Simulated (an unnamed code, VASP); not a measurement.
# LiBr in two plane-wave programs

Aim: how closely do two programs agree when they are given the same cell, functional and k mesh?

Main program and level: unnamed code; plane waves, with VASP 6.6.1 beside it; band structure at HSE06, spin-orbit coupling.

## 1. Starting point

It takes space group Fm-3m (No. 225, cubic). Conventional cell: a = 5.501 Å, b = 5.501 Å, c = 5.501 Å, α = 90.00°, β = 90.00°, γ = 90.00°. Nearest to Br lie 6 Li at 2.75 Å. Nearest to Li lie 6 Br at 2.75 Å. Farther neighbours and most contacts between anions are not listed.

Structure file:

```xyz
2
Lattice="0.0000 2.7506 2.7506 2.7506 0.0000 2.7506 2.7506 2.7506 0.0000" Properties=species:S:1:pos:R:3 pbc="T T T"
Br    2.7506    2.7506    2.7506
Li    0.0000    0.0000    0.0000
```

## 2. VASP: band structure, HSE06, spin-orbit coupling

Levels along a path test the potential and the projectors away from the mesh points.

Lines of VASP's logs that name or quote its potential files are left out.

File INCAR:

```
SYSTEM = LiBr
PREC = Accurate
ENCUT = 580
EDIFF = 1E-06
NELM = 100
ISMEAR = 0
SIGMA = 0.03
LREAL = .FALSE.
ALGO = Normal
LHFCALC = .TRUE.
AEXX = 0.25
GGA = PE
HFSCREEN = 0.2
LASPH = .TRUE.
LNONCOLLINEAR = .TRUE.
MAGMOM = 0 0 0 0 0 0
NBANDS = 22
GGA_COMPAT = .FALSE.
LSORBIT = .TRUE.
PRECFOCK = Fast
LORBIT = 11
LWAVE = .FALSE.
LCHARG = .FALSE.
KPAR = 4
```

File POSCAR:

```
LiBr
1.0
    0.0000000000      2.7506500000      2.7506500000
    2.7506500000      0.0000000000      2.7506500000
    2.7506500000      2.7506500000      0.0000000000
Br Li
1 1
Direct
    0.5000000000      0.5000000000      0.5000000000
    0.0000000000      0.0000000000      0.0000000000
```

File KPOINTS:

```
Automatic mesh
0
Gamma
5 5 5
0 0 0
```

File KPOINTS_OPT:

```
Line mode
10
Line-mode
Reciprocal
  0.00000000   0.00000000   0.00000000 GAMMA
  0.50000000   0.00000000   0.50000000 X

  0.50000000   0.00000000   0.50000000 X
  0.50000000   0.25000000   0.75000000 W

  0.50000000   0.25000000   0.75000000 W
  0.37500000   0.37500000   0.75000000 K

  0.37500000   0.37500000   0.75000000 K
  0.00000000   0.00000000   0.00000000 GAMMA

  0.00000000   0.00000000   0.00000000 GAMMA
  0.50000000   0.50000000   0.50000000 L

  0.50000000   0.50000000   0.50000000 L
  0.62500000   0.25000000   0.62500000 U

  0.62500000   0.25000000   0.62500000 U
  0.50000000   0.25000000   0.75000000 W

  0.50000000   0.25000000   0.75000000 W
  0.50000000   0.50000000   0.50000000 L

  0.50000000   0.50000000   0.50000000 L
  0.37500000   0.37500000   0.75000000 K

  0.62500000   0.25000000   0.62500000 U
  0.50000000   0.00000000   0.50000000 X
```

PAW data sets: Br and Li_sv (PBE family, release 64).

Run with:

```sh
mpirun -np 4 vasp_ncl
```

Numbers of over 12 decimals in the logs are rounded to 6 here.

Output:

```text
[banner, memory and clock lines left out]
running    4 mpi-ranks, on    1 nodes
 distrk:  each k-point on    1 cores,    4 groups
 distr:  one band on    1 cores,    1 groups

 POSCAR found type information on POSCAR BrLi
 POSCAR found :  2 types and       2 ions
 LDA part: xc-table for (Slater+PW92), standard interpolation
 found WAVECAR, reading the header
 POSCAR, INCAR and KPOINTS ok, starting setup
 FFT: planning ... GRIDC
 FFT: planning ... GRID_SOFT
 FFT: planning ... GRID
 reading WAVECAR
 the WAVECAR file was read successfully
 initial charge from wavefunction
 entering main loop
       N       E                     dE             d eps       ncg     rms          rms(c)
DAV:   1    -0.763951295706E+01   -0.76395E+01   -0.47957E-01   606   0.567E+00    0.110E+00
DAV:   2    -0.764454385152E+01   -0.50309E-02   -0.15811E-02   512   0.111E+00    0.737E-01
DAV:   3    -0.764255806233E+01    0.19858E-02   -0.73025E-04   560   0.247E-01    0.443E-01
DAV:   4    -0.764196151848E+01    0.59654E-03   -0.43668E-04   638   0.143E-01    0.266E-01
DAV:   5    -0.764181506896E+01    0.14645E-03   -0.11245E-04   698   0.745E-02    0.159E-01
DAV:   6    -0.764177752757E+01    0.37541E-04   -0.29787E-05   726   0.410E-02    0.940E-02
DAV:   7    -0.764176844550E+01    0.90821E-05   -0.96785E-06   664   0.248E-02    0.551E-02
DAV:   8    -0.764176674438E+01    0.17011E-05   -0.31134E-06   618   0.153E-02    0.321E-02
DAV:   9    -0.764176663763E+01    0.10676E-06   -0.10498E-06   458   0.987E-03
   1 F= -.76417666E+01 E0= -.76417666E+01  d E =-.159573E-26  mag=    -0.0000    -0.0000    -0.0000
 Start KPOINTS_OPT (optional k-point list driver)
k-point batch [1-10\100]
       N       E                     dE             ncg
DAV:   1    -0.629383291203E+03   -0.22368E+04      440
DAV:   2    -0.126515993495E+04   -0.63578E+03      542
DAV:   3    -0.134053881638E+04   -0.75379E+02      868
DAV:   4    -0.134206033334E+04   -0.15215E+01      530
DAV:   5    -0.134209947059E+04   -0.39137E-01      672
DAV:   6    -0.134209982457E+04   -0.35398E-03      544
DAV:   7    -0.134209983354E+04   -0.89738E-05      640
DAV:   8    -0.134209983371E+04   -0.17178E-06      454
[...]
k-point batch [91-100\100]
       N       E                     dE             ncg
DAV:   1    -0.751070325641E+03   -0.46459E+04      440
DAV:   2    -0.132524371178E+04   -0.57417E+03      538
DAV:   3    -0.138713681328E+04   -0.61893E+02      824
DAV:   4    -0.138858401160E+04   -0.14472E+01      528
DAV:   5    -0.138862154460E+04   -0.37533E-01      676
DAV:   6    -0.138862180781E+04   -0.26321E-03      578
DAV:   7    -0.138862181317E+04   -0.53587E-05      602
DAV:   8    -0.138862181336E+04   -0.18417E-06      428
```

OUTCAR, selected parts (step 2):

```text
ion  position               nearest neighbor table
   1  0.500  0.500  0.500-
   2  0.000  0.000  0.000-

  LATTYP: Found a face centered cubic cell.
 ALAT       =     5.5013000000

 Subroutine GETGRP returns: Found 48 space group operations
 (whereof 48 operations were pure point group operations)

The static configuration has the point symmetry O_h .

 Found     10 irreducible k-points:

   k-points           NKPTS =     10   k-points in BZ     NKDIM =    125   number of bands    NBANDS=     22

   dimension x,y,z NGX =    32 NGY =   32 NGZ =   32
   dimension x,y,z NGXF=    64 NGYF=   64 NGZF=   64

   ENCUT  =  580.0 eV  42.63 Ry    6.53 a.u.   7.64  7.64  7.64*2*pi/ulx,y,z

   NELECT =      10.0000    total number of electrons

 k-points in reciprocal lattice and weights: Automatic mesh
   0.00000000  0.00000000  0.00000000       0.008
   0.20000000  0.00000000  0.00000000       0.064
   0.40000000  0.00000000  0.00000000       0.064
   0.20000000  0.20000000  0.00000000       0.048
   0.40000000  0.20000000  0.00000000       0.192
  -0.40000000  0.20000000  0.00000000       0.192
  -0.20000000  0.20000000  0.00000000       0.096
   0.40000000  0.40000000  0.00000000       0.048
  -0.40000000  0.40000000  0.00000000       0.096
  -0.40000000  0.40000000  0.20000000       0.192

  exchange ACFDT corr.  =         0.00000000  see jH, gK, PRB 81, 115126

 average (electrostatic) potential at core
       1 -59.8196       2 -57.6201

 E-fermi :  -0.1311

 k-point     1 :       0.0000    0.0000    0.0000
  band No.  band energies     occupation
    ...
      6      -0.9214      1.00000
      7      -0.3505      1.00000
      8      -0.3505      1.00000
      9      -0.3505      1.00000
     10      -0.3505      1.00000
     11       5.6365      0.00000
     12       5.6365      0.00000
     13      11.2903      0.00000
     14      11.2903      0.00000
     15      11.2903      0.00000
    ...

 k-point     2 :       0.2000    0.0000    0.0000
  band No.  band energies     occupation
    ...
      6      -1.9008      1.00000
      7      -0.7854      1.00000
      8      -0.7854      1.00000
      9      -0.4599      1.00000
     10      -0.4599      1.00000
     11       6.5884      0.00000
     12       6.5884      0.00000
     13      10.3341      0.00000
     14      10.3341      0.00000
     15      10.4828      0.00000
    ...

 k-point     3 :       0.4000    0.0000    0.0000
  band No.  band energies     occupation
    ...
      6      -3.4358      1.00000
      7      -0.9746      1.00000
      8      -0.9746      1.00000
      9      -0.6205      1.00000
     10      -0.6205      1.00000
     11       6.4007      0.00000
     12       6.4007      0.00000
     13       9.0725      0.00000
     14       9.0725      0.00000
     15       9.0744      0.00000
    ...

  energy-cutoff  :      580.00
  volume of cell :       41.62
      direct lattice vectors                 reciprocal lattice vectors
     0.000000000  2.750650000  2.750650000    -0.181775217  0.181775217  0.181775217
     2.750650000  0.000000000  2.750650000     0.181775217 -0.181775217  0.181775217
     2.750650000  2.750650000  0.000000000     0.181775217  0.181775217 -0.181775217

 POSITION                                       TOTAL-FORCE (eV/Angst)
 -----------------------------------------------------------------------------------
      2.75065      2.75065      2.75065        -0.000000      0.000000     -0.000000
      0.00000      0.00000      0.00000         0.000000      0.000000      0.000000
 -----------------------------------------------------------------------------------
    total drift:                                0.000000     -0.000001      0.000001

  FREE ENERGIE OF THE ION-ELECTRON SYSTEM (eV)
  ---------------------------------------------------
  free  energy   TOTEN  =        -7.6417666376 eV

  energy  without entropy=       -7.6417666376  energy(sigma->0) =       -7.64176664

 Spin-Orbit-Coupling matrix elements
 Ion:    1  E_soc:     -0.0487304
 Ion:    2  E_soc:     -0.0000005

 total charge
# of ion       s       p       d       tot
------------------------------------------
    1        1.596   3.348   0.004   4.948
    2        2.003   0.032   0.000   2.035
--------------------------------------------------
tot          3.599   3.381   0.004   6.984

 magnetization (x)
# of ion       s       p       d       tot
------------------------------------------
    1        0.000   0.000   0.000   0.000
    2        0.000   0.000   0.000   0.000
--------------------------------------------------
tot          0.000   0.000   0.000   0.000

 magnetization (y)
# of ion       s       p       d       tot
------------------------------------------
    1        0.000   0.000  -0.000   0.000
    2        0.000  -0.000   0.000   0.000
--------------------------------------------------
tot          0.000  -0.000  -0.000   0.000

 magnetization (z)
# of ion       s       p       d       tot
------------------------------------------
    1        0.000   0.000  -0.000  -0.000
    2        0.000   0.000   0.000   0.000
--------------------------------------------------
tot          0.000   0.000  -0.000  -0.000

[... 3 further parts left out ...]
```

[end of part 1 of 2]

[Lines on the potential files, build, host, timing and source positions are cut from VASP's logs without a mark.]

[Logs are printed without paths, hosts, clocks, repeated set-up lines and the standing remarks that a program may print on its own settings, such as how far it seeks lower states.]

[Hosts, paths, dates, database ids (printed as entryN), source tags and the programs' standing remarks are cut or masked in the printed files.]
